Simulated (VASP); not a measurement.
# TlPt (P6/mmm) in VASP: single point with PBEsol

Aim: the single point of TlPt with PBEsol.

Program: VASP 6.6.1. These are calculated values, not measurements. Logs are shortened: lines on timing, memory, paths and dates and some standing lists are left out, and cuts for length are marked.

## 1. The cell of the first run

Symmetry: P6/mmm, No. 191, hexagonal system. Conventional cell: a = 6.758 Å, b = 6.758 Å, c = 3.852 Å, α = 90.00°, β = 90.00°, γ = 120.00°. Tl (site symmetry mmm) has 6 Pt at 2.74 to 3.38 Å and 4 Tl at 3.38 Å within 3.6 Å. Within 4.4 Å of Pt (site symmetry 6/mmm) lie 6 Tl at 3.38 Å and 14 Pt at 3.85 to 4.35 Å. Pt (site symmetry -6m2) has 6 Tl at 2.74 Å within 3.6 Å.

## 2. Single point, PBEsol

INCAR reads:

```
PREC = Accurate
ENCUT = 520
EDIFF = 1E-6
ISMEAR = 1
SIGMA = 0.1
LREAL = False
LASPH = True
NELM = 80
ALGO = Normal
ISIF = 2
LWAVE = False
LCHARG = False
GGA = PS
NBANDS = 44
```

KPOINTS reads:

```
regular mesh
0
Gamma
  4 4 6
```

POSCAR reads:

```
TlPt
1.0
    6.7580000000      0.0000000000      0.0000000000
   -3.3790000000      5.8526000000      0.0000000000
    0.0000000000      0.0000000000      3.8517080000
Tl Pt
3 3
Direct
    0.0000000000      0.5000000000      0.0000000000
    0.5000000000      0.0000000000      0.0000000000
    0.5000000000      0.5000000000      0.0000000000
    0.0000000000      0.0000000000      0.0000000000
    0.6666666667      0.3333333333      0.5000000000
    0.3333333333      0.6666666667      0.5000000000
```

Potentials or basis: VASP PAW PBE potentials, release 64 (Tl_d, Pt).

Started as:

```
$ cat potpaw_PBE.64/Tl_d/POTCAR potpaw_PBE.64/Pt/POTCAR > POTCAR
$ mpirun -np 1 vasp_std > vasp.out
```

OUTCAR:

```text
PREC = Accurate
   ENCUT = 520
   EDIFF = 1E-6
   ISMEAR = 1
   LREAL = False
   LASPH = True
   NELM = 80
   ISIF = 2
   GGA = PS

 ion  position               nearest neighbor table
   1  0.000  0.500  0.000-   5 2.74   6 2.74   5 2.74   6 2.74   3 3.38   3 3.38   4 3.38   4 3.38
                             2 3.38   2 3.38
   2  0.500  0.000  0.000-   5 2.74   6 2.74   5 2.74   6 2.74   4 3.38   4 3.38   1 3.38   3 3.38
                             3 3.38   1 3.38
   3  0.500  0.500  0.000-   5 2.74   6 2.74   5 2.74   6 2.74   1 3.38   1 3.38   4 3.38   2 3.38
                             2 3.38   4 3.38
   4  0.000  0.000  0.000-   2 3.38   2 3.38   3 3.38   1 3.38   1 3.38   3 3.38
   5  0.667  0.333  0.500-   1 2.74   1 2.74   3 2.74   3 2.74   2 2.74   2 2.74
   6  0.333  0.667  0.500-   1 2.74   1 2.74   3 2.74   3 2.74   2 2.74   2 2.74

  LATTYP: Found a hexagonal cell.
 ALAT       =     6.7580000000
 C/A-ratio  =     0.5699479136

  Lattice vectors:

 A1 = (   6.7580000000,   0.0000000000,   0.0000000000)
 A2 = (  -3.3790000000,   5.8526000000,   0.0000000000)
 A3 = (   0.0000000000,   0.0000000000,   3.8517080000)

Analysis of symmetry for initial positions (statically):
=====================================================================
 Subroutine PRICEL returns:
 Original cell was already a primitive cell.

 Routine SETGRP: Setting up the symmetry group for a
 hexagonal supercell.

 Subroutine GETGRP returns: Found 24 space group operations
 (whereof 24 operations were pure point group operations)
 out of a pool of 24 trial point group operations.

The static configuration has the point symmetry D_6h.

Analysis of symmetry for dynamics (positions and initial velocities):
=====================================================================
 Subroutine PRICEL returns:
 Original cell was already a primitive cell.

 Routine SETGRP: Setting up the symmetry group for a
 hexagonal supercell.

 Subroutine GETGRP returns: Found 24 space group operations
 (whereof 24 operations were pure point group operations)
 out of a pool of 24 trial point group operations.

The dynamic configuration has the point symmetry D_6h.

 Subroutine INISYM returns: Found 24 space group operations
 (whereof 24 operations are pure point group operations),
 and found     1 'primitive' translations

----------------------------------------------------------------------------------------

                                     Primitive cell

  volume of cell :     152.3423

  direct lattice vectors                    reciprocal lattice vectors
     6.758000000  0.000000000  0.000000000     0.147972773  0.085432116  0.000000000
    -3.379000000  5.852600000  0.000000000     0.000000000  0.170864231  0.000000000
     0.000000000  0.000000000  3.851708000     0.000000000  0.000000000  0.259625081

  length of vectors
     6.758000000  6.758000278  3.851708000     0.170864238  0.170864231  0.259625081

  position of ions in fractional coordinates (direct lattice)
     0.000000000  0.500000000  0.000000000
     0.500000000  0.000000000  0.000000000
     0.500000000  0.500000000  0.000000000
     0.000000000  0.000000000  0.000000000
     0.666666667  0.333333333  0.500000000
     0.333333333  0.666666667  0.500000000

  ion indices of the primitive-cell ions
   primitive index   ion index
                 1           1
                 2           2
                 3           3
                 4           4
                 5           5
                 6           6

----------------------------------------------------------------------------------------

 KPOINTS: regular mesh

Automatic generation of k-mesh.
 Grid dimensions read from file:
 generate k-points for:    4    4    6

 Generating k-lattice:

  Cartesian coordinates                     Fractional coordinates (reciprocal lattice)
     0.036993193  0.021358029  0.000000000     0.250000000  0.000000000  0.000000000
     0.000000000  0.042716058  0.000000000     0.000000000  0.250000000  0.000000000
     0.000000000  0.000000000  0.043270847     0.000000000  0.000000000  0.166666667

  Length of vectors
     0.042716060  0.042716058  0.043270847

  Shift w.r.t. Gamma in fractional coordinates (k-lattice)
     0.000000000  0.000000000  0.000000000

 Subroutine IBZKPT returns following result:
 ===========================================

 Found     16 irreducible k-points:

 Following reciprocal coordinates:
            Coordinates               Weight
  0.000000  0.000000  0.000000      1.000000
  0.250000  0.000000  0.000000      6.000000
  0.500000  0.000000  0.000000      3.000000
  0.250000  0.250000  0.000000      6.000000
  0.000000  0.000000  0.166667      2.000000
  0.250000  0.000000  0.166667     12.000000
[... 8 lines left out ...]
  0.500000  0.000000  0.500000      3.000000
  0.250000  0.250000  0.500000      6.000000
   k-points           NKPTS =     16   k-points in BZ     NKDIM =     16   number of bands    NBANDS=     44
   number of dos      NEDOS =    301   number of ions     NIONS =      6
   total plane-waves  NPLWV =  75000
   dimension x,y,z NGX =    50 NGY =   50 NGZ =   30
   dimension x,y,z NGXF=   100 NGYF=  100 NGZF=   60
   ions per type =               3   3
   NGX,Y,Z   is equivalent  to a cutoff of  12.30, 12.30, 12.95 a.u.
   NGXF,Y,Z  is equivalent  to a cutoff of  24.60, 24.60, 25.90 a.u.
 SYSTEM =  unknown system
   PREC   = accura    normal or accurate (medium, high low for compatibility)
   ISTART =      0    job   : 0-new  1-cont  2-samecut
   ICHARG =      2    charge: 1-file 2-atom 10-const
   ISPIN  =      1    spin polarized calculation?
   LNONCOLLINEAR =      F non collinear calculations
   LSORBIT =      F    spin-orbit coupling
   LASPH  =      T    aspherical Exc in radial PAW
   ENCUT  =  520.0 eV  38.22 Ry    6.18 a.u.  12.57 12.57  7.16*2*pi/ulx,y,z
   NELM   =     80;   NELMIN=  2; NELMDL= -5     # of ELM steps
   EDIFF  = 0.1E-05   stopping-criterion for ELM
   LREAL  =      F    real-space projection
   EDIFFG = 0.1E-04   stopping-criterion for IOM
   NSW    =      0    number of steps for IOM
   IBRION =     -1    ionic relax: 0-MD 1-quasi-New 2-CG
   NFREE  =      0    steps in history (QN), initial steepest desc. (CG)
   ISIF   =      2    stress and relaxation
   ISYM   =      2    0-nonsym 1-usesym 2-fastsym
   POTIM  = 0.5000    time-step for ionic-motion
   TEBEG  =    0.0;   TEEND  =   0.0 temperature during run
   PSTRESS=    0.0 pullay stress
   NELECT =      69.0000    total number of electrons
   NUPDOWN=      -1.0000    fix difference up-down
   EMIN   =  10.00;   EMAX   =-10.00  energy-range for DOS
   EFERMI =   0.00;   METHOD = LEGACY
   ISMEAR =     1;   SIGMA  =   0.10  broadening in eV -4-tet -1-fermi 0-gaus
   EFERMI_NEDOS =   21; number of points for ismear=-14 and -15
   IALGO  =     38    algorithm
   IMIX   =      4    mixing-type and parameters
     AMIX     =   0.40;   BMIX     =  1.00
     AMIX_MAG =   1.60;   BMIX_MAG =  1.00
  volume/ion in A,a.u.               =      25.39       171.34
  Fermi-wavevector in a.u.,A,eV,Ry     =   1.257239  2.375837 21.506036  1.580649
  Thomas-Fermi vector in A             =   2.390907
   LORBIT       =      0    0 simple, 1 ext, 2 COOP (PROOUT), +10 PAW based schemes
   GGA     = PS    functional components
   LHFCALC =     F    Hartree Fock is set to
   AEXX    =    0.0000 exact exchange contribution
   IVDW    =     0    specifies the selected vdW correction
   LEPSILON=     F    determine dielectric tensor
   LRPA    =     F    only Hartree local field effects (RPA)
 non-spin polarized calculation
 Methfessel and Paxton  Order N= 1 SIGMA  =   0.10
  energy-cutoff  :      520.00
  volume of cell :      152.34
 maximum number of plane-waves:      4136
   NGX = 25   NGY = 25   NGZ = 15

 number of electron      68.9999982 magnetization

 Free energy of the ion-electron system (eV)
  ---------------------------------------------------
  ext. energy  EPLUGINS =         0.00000000
  ---------------------------------------------------
  free energy    TOTEN  =       -25.04831110 eV

  energy without entropy =      -25.04759866  energy(sigma->0) =      -25.04807362

 E-fermi :   5.4137     XC(G=0): -10.5958

 val. band max:        5.3580467634   @ k =   0.2500   0.0000   0.1667
 cond. band min:       5.4228860734   @ k =   0.0000   0.0000   0.3333
 fundamental gap:      0.0648393099
 Fermi energy:         5.4137194613

 k-point     1 :       0.0000    0.0000    0.0000
  band No.  band energies     occupation
      1      -6.5252      2.00000
      2      -6.0272      2.00000
      3      -6.0272      2.00000
      4      -5.9896      2.00000
      5      -5.9896      2.00000
      6      -5.9794      2.00000
[... 36 lines left out ...]
     43      14.0678      0.00000
     44      14.0678      0.00000

 k-point     2 :       0.2500    0.0000    0.0000
  band No.  band energies     occupation
      1      -6.4042      2.00000
      2      -6.0068      2.00000
      3      -5.9841      2.00000
      4      -5.9751      2.00000
      5      -5.9714      2.00000
      6      -5.9409      2.00000
[... 36 lines left out ...]
     43      12.4501      0.00000
     44      13.6603      0.00000

 k-point     3 :       0.5000    0.0000    0.0000
  band No.  band energies     occupation
      1      -6.2343      2.00000
      2      -5.9831      2.00000
      3      -5.9596      2.00000
      4      -5.9579      2.00000
      5      -5.9236      2.00000
      6      -5.8851      2.00000
[... 36 lines left out ...]
     43      12.5860      0.00000
     44      12.7998      0.00000

 k-point     4 :       0.2500    0.2500    0.0000
  band No.  band energies     occupation
      1      -6.2118      2.00000
      2      -5.9814      2.00000
      3      -5.9771      2.00000
      4      -5.9714      2.00000
      5      -5.9520      2.00000
      6      -5.8809      2.00000
[... 506 lines left out ...]
     43      11.8964      0.00000
     44      12.1506      0.00000

 k-point    15 :       0.5000    0.0000    0.5000
  band No.  band energies     occupation
      1      -6.1964      2.00000
      2      -6.0875      2.00000
      3      -6.0173      2.00000
      4      -5.8352      2.00000
      5      -5.8253      2.00000
      6      -5.7769      2.00000
[... 36 lines left out ...]
     43      11.1385      0.00000
     44      11.5567      0.00000

 k-point    16 :       0.2500    0.2500    0.5000
  band No.  band energies     occupation
      1      -6.1955      2.00000
      2      -6.0241      2.00000
      3      -6.0197      2.00000
      4      -5.9548      2.00000
      5      -5.8239      2.00000
      6      -5.7601      2.00000
[... 36 lines left out ...]
     43      11.0816      0.00000
     44      11.5369      0.00000

------------------------ aborting loop because EDIFF is reached ----------------------------------------

  FORCE on cell =-STRESS in cart. coord.  units (eV):
  Direction    XX          YY          ZZ          XY          YZ          ZX
  --------------------------------------------------------------------------------------
  -------------------------------------------------------------------------------------
  Total       -4.1673419     -4.1673424     -5.1617192      0.0000000     -0.0000000      0.0000000
  in kB      -43.8277659    -43.8277707    -54.2855910      0.0000000     -0.0000000      0.0000000
  external PRESSURE =     -47.3137092 kB  Pullay stress =       0.0000000 kB

 VOLUME and BASIS-vectors are now :
 -----------------------------------------------------------------------------
  energy-cutoff  :      520.00
  volume of cell :      152.34
      direct lattice vectors                 reciprocal lattice vectors
     6.758000000  0.000000000  0.000000000     0.147972773  0.085432116  0.000000000
    -3.379000000  5.852600000  0.000000000     0.000000000  0.170864231  0.000000000
     0.000000000  0.000000000  3.851708000     0.000000000  0.000000000  0.259625081

 POSITION                                       TOTAL-FORCE (eV/Angst)
 -----------------------------------------------------------------------------------
     -1.68950      2.92630      0.00000        -0.000000      0.000000      0.000000
      3.37900      0.00000      0.00000        -0.000000      0.000000      0.000000
      1.68950      2.92630      0.00000        -0.000000      0.000000      0.000000
      0.00000      0.00000      0.00000        -0.000000      0.000000      0.000000
      3.37900      1.95087      1.92585        -0.000000      0.000000      0.000000
     -0.00000      3.90173      1.92585         0.000000      0.000000      0.000000
 -----------------------------------------------------------------------------------
    total drift:                               -0.000000      0.000000     -0.000000

  FREE ENERGIE OF THE ION-ELECTRON SYSTEM (eV)
  ---------------------------------------------------
  free  energy   TOTEN  =       -25.0483110971 eV

  energy  without entropy=      -25.0475986629  energy(sigma->0) =      -25.04807362
```

Run time: 2.2 min. Hardware: 1 thread of AMD EPYC 7R13 (Zen 3), shared host; peak memory 0.26 GiB.

Results:

| Quantity | Value |
| --- | --- |
| Free energy | -25.0483 eV |
| Pressure | -4.7 GPa |

Levels at points of the mesh, in eV from the Fermi level:
```csv
k point,band 30,band 31,band 32,band 33,band 34,band 35,band 36,band 37,band 38,band 39
"(0.00, 0.00, 0.00)",-1.11,-0.36,-0.36,-0.27,-0.27,-0.18,-0.16,-0.16,2.51,6.08
"(0.50, 0.00, 0.00)",-1.07,-1.06,-0.54,-0.40,-0.36,0.62,1.33,2.74,2.78,4.10
"(0.00, 0.00, 0.50)",-0.71,-0.69,-0.69,-0.23,1.00,1.00,1.10,1.10,1.14,1.46
"(0.50, 0.00, 0.50)",-1.26,-0.99,-0.93,-0.54,-0.40,0.63,0.75,1.09,2.63,2.80
```

Caveat: the PAW data sets were made with another functional, which shifts forces and pressure a little; spin-orbit coupling is left out, which moves the levels of the heavy elements.
